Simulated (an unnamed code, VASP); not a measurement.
## Cross-check of Cu2O (Cuprite) between VASP and the unnamed code

One calculation is typed for both programs; each brings its own data sets. How far apart do they land? The cell is taken from a series of runs on this material, whose earlier steps may have relaxed, scaled, displaced or heated it; both programs get it as it stands.

Main program and level: unnamed code; plane waves, with VASP 6.6.1 beside it; PBEsol.

## (1) Set-up

Symmetry: Pn-3m, No. 224, cubic system. The conventional cell has a = 4.194 Å, b = 4.194 Å, c = 4.194 Å, α = 90.00°, β = 90.00°, γ = 90.00°. Nearest to O lie 4 Cu at 1.82 Å. Nearest to Cu lie 2 O at 1.82 Å. Farther neighbours and most contacts between anions are not listed.

## (2) VASP: zone-centre phonons, PBEsol

Second derivatives magnify differences that forces hide, and they need a tight electronic threshold.

Lines of VASP's logs that name or quote its potential files are left out.

The input, INCAR:

```
SYSTEM = Cu2O
PREC = Accurate
ENCUT = 600
EDIFF = 1E-08
NELM = 120
ISMEAR = 0
SIGMA = 0.01
LREAL = .FALSE.
ALGO = Normal
GGA = PS
NBANDS = 34
LASPH = .TRUE.
LORBIT = 11
LWAVE = .FALSE.
LCHARG = .FALSE.
ISIF = 2
IBRION = 8
LEPSILON = .TRUE.
GGA_COMPAT = .FALSE.
EFERMI = MIDGAP
KPAR = 2
```

The input, POSCAR:

```
Cu2O
1.0
    4.1937459251      0.0000000000      0.0000000000
    0.0000000000      4.1937459251      0.0000000000
    0.0000000000      0.0000000000      4.1937459251
O Cu
2 4
Direct
    0.0000000000      0.0000000000      0.0000000000
    0.5000000000      0.5000000000      0.5000000000
    0.2500000000      0.2500000000      0.2500000000
    0.2500000000      0.7500000000      0.7500000000
    0.7500000000      0.7500000000      0.2500000000
    0.7500000000      0.2500000000      0.7500000000
```

The input, KPOINTS:

```
Automatic mesh
0
Gamma
8 8 8
0 0 0
```

The projector-augmented-wave data sets are O and Cu (PBE family, release 64).

Run with:

```sh
mpirun -np 2 vasp_std
```

Numbers of over 12 decimals in the logs are rounded to 6 here.

What it wrote:

```text
[banner, memory and clock lines left out]
running    2 mpi-ranks, on    1 nodes
 distrk:  each k-point on    1 cores,    2 groups
 distr:  one band on    1 cores,    1 groups

 POSCAR found type information on POSCAR O Cu
 POSCAR found :  2 types and       6 ions
|                                                                             |
|               ----> ADVICE to this user running VASP <----                  |
|                                                                             |
|     You enforced a specific xc type in the INCAR file but a different       |
|     [... a line on the potential file left out ...]
|     I HOPE YOU KNOW WHAT YOU ARE DOING!                                     |
|                                                                             |

 LDA part: xc-table for (Slater+PW92), standard interpolation
 POSCAR, INCAR and KPOINTS ok, starting setup
 FFT: planning ... GRIDC
 FFT: planning ... GRID_SOFT
 FFT: planning ... GRID
 WAVECAR not read
 entering main loop
       N       E                     dE             d eps       ncg     rms          rms(c)
DAV:   1     0.558373939539E+03    0.55837E+03   -0.27938E+04  2388   0.295E+03
DAV:   2     0.649379230904E+02   -0.49344E+03   -0.47846E+03  2382   0.506E+02
DAV:   3    -0.290879900929E+02   -0.94026E+02   -0.90448E+02  3238   0.242E+02
DAV:   4    -0.362635828871E+02   -0.71756E+01   -0.70495E+01  3650   0.730E+01
DAV:   5    -0.363558433207E+02   -0.92260E-01   -0.92041E-01  3386   0.106E+01    0.195E+01
DAV:   6    -0.336571952519E+02    0.26986E+01   -0.69420E+01  3086   0.162E+02    0.131E+01
DAV:   7    -0.298893666895E+02    0.37678E+01   -0.16469E+01  3074   0.101E+02    0.324E+00
DAV:   8    -0.299876068678E+02   -0.98240E-01   -0.20028E+00  3382   0.941E+00    0.164E+00
DAV:   9    -0.299571627679E+02    0.30444E-01   -0.10429E-01  3440   0.444E+00    0.761E-01
DAV:  10    -0.299483292793E+02    0.88335E-02   -0.55643E-02  3312   0.432E+00    0.277E-01
DAV:  11    -0.299469570581E+02    0.13722E-02   -0.69909E-03  3736   0.113E+00    0.557E-02
DAV:  12    -0.299469349355E+02    0.22123E-04   -0.75682E-04  2972   0.281E-01    0.296E-02
DAV:  13    -0.299469348435E+02    0.91957E-07   -0.20087E-04  3198   0.204E-01    0.145E-02
DAV:  14    -0.299469317558E+02    0.30877E-05   -0.20979E-05  3316   0.992E-02    0.451E-03
DAV:  15    -0.299469315150E+02    0.24085E-06   -0.10985E-06  3592   0.162E-02    0.241E-03
DAV:  16    -0.299469314865E+02    0.28534E-07   -0.47473E-07  3236   0.534E-03    0.207E-04
DAV:  17    -0.299469314936E+02   -0.71514E-08   -0.37724E-08  2150   0.180E-03
   1 F= -.29946931E+02 E0= -.29946931E+02  d E =0.000000E+00
 Linear response reoptimize wavefunctions to high precision
DAV:   1    -0.299469315120E+02   -0.18410E-07   -0.47518E-09  1380   0.724E-04
DAV:   2    -0.299469315123E+02   -0.24465E-09   -0.12427E-09  1322   0.366E-04
DAV:   3    -0.299469315122E+02    0.10186E-09   -0.30709E-10  1322   0.183E-04
 Linear response G [H, r] |phi>, progress :
  Direction:   1
       N       E                     dE             d eps       ncg     rms
RMM:   1    -0.158909419507E+03   -0.15891E+03   -0.49981E+02  3421   0.419E+02
RMM:   2    -0.153673754903E+03    0.52357E+01   -0.23954E+01  2976   0.850E+01
RMM:   3    -0.158343202665E+03   -0.46694E+01   -0.20029E+01  3666   0.320E+01
RMM:   4    -0.158891003445E+03   -0.54780E+00   -0.15831E+00  3607   0.660E+00
RMM:   5    -0.158929162139E+03   -0.38159E-01   -0.17551E-01  3775   0.194E+00
RMM:   6    -0.158933511259E+03   -0.43491E-02   -0.21155E-02  3861   0.545E-01
RMM:   7    -0.158934402319E+03   -0.89106E-03   -0.35288E-03  3822   0.182E-01
RMM:   8    -0.158934503236E+03   -0.10092E-03   -0.56519E-04  3900   0.685E-02
RMM:   9    -0.158934523298E+03   -0.20062E-04   -0.14841E-04  3861   0.326E-02
RMM:  10    -0.158934529143E+03   -0.58451E-05   -0.98899E-05  3785   0.192E-02
RMM:  11    -0.158934530453E+03   -0.13099E-05   -0.92881E-05  3644   0.162E-02
RMM:  12    -0.158934532152E+03   -0.16989E-05   -0.10591E-04  3256   0.151E-02
RMM:  13    -0.158934531574E+03    0.57800E-06   -0.99356E-05  3115   0.149E-02
RMM:  14    -0.158934532019E+03   -0.44491E-06   -0.10355E-04  3069   0.151E-02
 Linear response G [H, r] |phi>, progress :
  Direction:   2
       N       E                     dE             d eps       ncg     rms
RMM:   1    -0.158312770545E+03   -0.15831E+03   -0.49154E+02  3498   0.419E+02
RMM:   2    -0.156266379515E+03    0.20464E+01   -0.23968E+01  2948   0.821E+01
RMM:   3    -0.160678091963E+03   -0.44117E+01   -0.19663E+01  3693   0.317E+01
RMM:   4    -0.161227955806E+03   -0.54986E+00   -0.14577E+00  3586   0.660E+00
RMM:   5    -0.161265340231E+03   -0.37384E-01   -0.17212E-01  3791   0.208E+00
RMM:   6    -0.161269667260E+03   -0.43270E-02   -0.20820E-02  3901   0.564E-01
[...]
RMM:   3    -0.237708764176E+01   -0.26708E+00    0.65420E-01  3192   0.369E+00
RMM:   4    -0.245133724286E+01   -0.74250E-01    0.65353E-02  3487   0.149E+00
RMM:   5    -0.246081320706E+01   -0.94760E-02    0.61188E-03  3636   0.662E-01
RMM:   6    -0.246272545896E+01   -0.19123E-02   -0.39779E-05  3678   0.247E-01
RMM:   7    -0.246304435816E+01   -0.31890E-03   -0.34597E-04  3623   0.892E-02
RMM:   8    -0.246308282856E+01   -0.38470E-04   -0.51252E-05  3402   0.266E-02
[...]
RMM:   6    -0.196661603771E+01   -0.25839E-02   -0.78588E-04  6941   0.435E-01    0.345E-02
RMM:   7    -0.196852115244E+01   -0.19051E-02   -0.34527E-04  6952   0.217E-01    0.961E-03
RMM:   8    -0.196875652810E+01   -0.23538E-03   -0.23814E-04  8099   0.938E-02    0.669E-03
RMM:   9    -0.196893362560E+01   -0.17710E-03   -0.23011E-05  8151   0.233E-02    0.231E-03
RMM:  10    -0.196880717230E+01    0.12645E-03   -0.24475E-06  8115   0.923E-03    0.114E-03
RMM:  11    -0.196882986498E+01   -0.22693E-04   -0.66037E-07  8235   0.284E-03    0.490E-04
RMM:  12    -0.196883631108E+01   -0.64461E-05   -0.58069E-07  7578   0.144E-03    0.868E-05
RMM:  13    -0.196884131481E+01   -0.50037E-05   -0.56229E-07  8447   0.106E-03    0.321E-05
RMM:  14    -0.196884097594E+01    0.33887E-06   -0.48134E-07  6949   0.891E-04    0.100E-05
RMM:  15    -0.196884142882E+01   -0.45288E-06   -0.50050E-07  5736   0.884E-04    0.920E-06
 change of polarisation eV/A/(eV/A) component  2 :    -0.396     3.803    -0.303
 dielectric tensor                  component  2 :    -0.972    10.330    -0.744
 Linear response to external field, progress :
  Direction:   3
       N       E                     dE             d eps       ncg     rms          rms(c)
RMM:   1    -0.858286652043E+00   -0.85829E+00   -0.39595E+00  5635   0.345E+01
RMM:   2    -0.172866430228E+01   -0.87038E+00    0.18067E+00  6304   0.727E+00    0.148E+00
RMM:   3    -0.187279382709E+01   -0.14413E+00    0.43075E-01  6498   0.372E+00    0.854E-01
RMM:   4    -0.196009874389E+01   -0.87305E-01   -0.28311E-02  7299   0.227E+00    0.101E-01
RMM:   5    -0.196401525764E+01   -0.39165E-02    0.54810E-04  7373   0.941E-01    0.723E-02
RMM:   6    -0.196662424016E+01   -0.26090E-02   -0.76263E-04  6928   0.435E-01    0.344E-02
RMM:   7    -0.196853005516E+01   -0.19058E-02   -0.34966E-04  6951   0.217E-01    0.953E-03
RMM:   8    -0.196875524843E+01   -0.22519E-03   -0.23717E-04  8094   0.934E-02    0.661E-03
RMM:   9    -0.196893501178E+01   -0.17976E-03   -0.22581E-05  8119   0.232E-02    0.233E-03
RMM:  10    -0.196880727880E+01    0.12773E-03   -0.20871E-06  8121   0.929E-03    0.116E-03
RMM:  11    -0.196883017282E+01   -0.22894E-04   -0.20272E-07  8232   0.285E-03    0.497E-04
RMM:  12    -0.196883668713E+01   -0.65143E-05   -0.25355E-07  7567   0.145E-03    0.906E-05
RMM:  13    -0.196884200440E+01   -0.53173E-05   -0.15025E-07  8449   0.106E-03    0.326E-05
RMM:  14    -0.196884155413E+01    0.45027E-06   -0.20145E-07  7002   0.891E-04    0.987E-06
 change of polarisation eV/A/(eV/A) component  3 :    -0.312    -0.387     3.803
 dielectric tensor                  component  3 :    -0.765    -0.950    10.330
 Linear response DOF=           2
 Linear response progress:
  Degree of freedom:   1/  2
       N       E                     dE             d eps       ncg     rms          rms(c)
RMM:   1    -0.382687915118E+00   -0.38269E+00    0.36004E-01 15137   0.513E+00
RMM:   2    -0.362548839152E+00    0.20139E-01   -0.25174E-02  8242   0.194E+00    0.145E-01
RMM:   3    -0.364854194762E+00   -0.23054E-02   -0.96101E-03 10242   0.623E-01    0.739E-02
RMM:   4    -0.365403047306E+00   -0.54885E-03   -0.98805E-04  8889   0.339E-01    0.836E-02
RMM:   5    -0.366132023747E+00   -0.72898E-03   -0.34338E-04  8874   0.192E-01    0.168E-02
RMM:   6    -0.366177393391E+00   -0.45370E-04   -0.16365E-04 11527   0.665E-02    0.782E-03
RMM:   7    -0.366134934651E+00    0.42459E-04   -0.55513E-06 10466   0.157E-02    0.596E-03
RMM:   8    -0.366134191284E+00    0.74337E-06   -0.12601E-06 11414   0.824E-03    0.101E-03
RMM:   9    -0.366126684468E+00    0.75068E-05   -0.31043E-07 11287   0.258E-03    0.430E-04
RMM:  10    -0.366121824734E+00    0.48597E-05   -0.13466E-07 11405   0.160E-03    0.166E-04
RMM:  11    -0.366121607457E+00    0.21728E-06   -0.17211E-07 10045   0.736E-04    0.118E-04
RMM:  12    -0.366122272298E+00   -0.66484E-06   -0.18171E-07 11047   0.586E-04    0.284E-05
RMM:  13    -0.366122489443E+00   -0.21714E-06   -0.15142E-07 12040   0.496E-04    0.206E-05
RMM:  14    -0.366122464391E+00    0.25052E-07   -0.99099E-08 11188   0.433E-04    0.125E-05
RMM:  15    -0.366122349717E+00    0.11467E-06   -0.18485E-07 12603   0.439E-04    0.123E-06
RMM:  16    -0.366122333430E+00    0.16287E-07   -0.16975E-07 13114   0.422E-04    0.115E-06
RMM:  17    -0.366122349614E+00   -0.16184E-07   -0.17381E-07 12554   0.419E-04    0.339E-07
RMM:  18    -0.366122349357E+00    0.25645E-09   -0.18013E-07 11220   0.418E-04    0.801E-08
 first order change of Fermi-energy   0.17416E-03
 force on displaced ion       1 direction 1 : -19.678   0.000  -0.000
 Born effective charge ion    1 direction 1 :  -1.731   0.000   0.000
 Linear response progress:
  Degree of freedom:   2/  2
       N       E                     dE             d eps       ncg     rms          rms(c)
RMM:   1    -0.249195234109E+00   -0.24920E+00   -0.33107E-01 15816   0.712E+00
RMM:   2    -0.243166018460E+00    0.60292E-02   -0.12804E-02 12851   0.138E+00    0.162E-01
RMM:   3    -0.243683868695E+00   -0.51785E-03   -0.34556E-03 15371   0.385E-01    0.103E-01
RMM:   4    -0.244040530420E+00   -0.35666E-03   -0.39760E-04 15330   0.143E-01    0.143E-02
RMM:   5    -0.244007823798E+00    0.32707E-04   -0.36270E-05 15657   0.313E-02    0.703E-03
RMM:   6    -0.244010757635E+00   -0.29338E-05    0.10032E-07 13671   0.105E-02    0.401E-03
RMM:   7    -0.244012268181E+00   -0.15105E-05   -0.10462E-06 13245   0.111E-02    0.232E-03
RMM:   8    -0.244011027362E+00    0.12408E-05   -0.53720E-07 13389   0.653E-03    0.439E-04
RMM:   9    -0.244006463174E+00    0.45642E-05   -0.30947E-07 16310   0.246E-03    0.237E-04
RMM:  10    -0.244005282239E+00    0.11809E-05   -0.53771E-08 16240   0.746E-04    0.141E-04
RMM:  11    -0.244004812027E+00    0.47021E-06   -0.16386E-07 14696   0.462E-04    0.713E-05
RMM:  12    -0.244004693446E+00    0.11858E-06   -0.88669E-08 14929   0.423E-04    0.417E-05
RMM:  13    -0.244004600598E+00    0.92849E-07   -0.24170E-07 17555   0.379E-04    0.137E-05
RMM:  14    -0.244004522229E+00    0.78368E-07   -0.10204E-07 17885   0.346E-04    0.541E-06
RMM:  15    -0.244004532118E+00   -0.98887E-08   -0.99462E-08 18157   0.335E-04    0.632E-06
 first order change of Fermi-energy   0.82902E-04
 force on displaced ion       3 direction 1 : -10.985  -9.414  -9.414
 Born effective charge ion    3 direction 1 :   0.862   0.378   0.378
 Born effective charges drift removed
 Linear response finished
```

(Continued in part 2 of 3.)

[Lines on the potential files, build, host, timing and source positions are cut from VASP's logs without a mark.]

[Logs are printed without paths, hosts, clocks, repeated set-up lines and the standing remarks that a program may print on its own settings, such as how far it seeks lower states.]

[Hosts, paths, dates, database ids (printed as entryN), source tags and the programs' standing remarks are cut or masked in the printed files.]

[VASP runs that did not converge can be left out without a line of their own.]
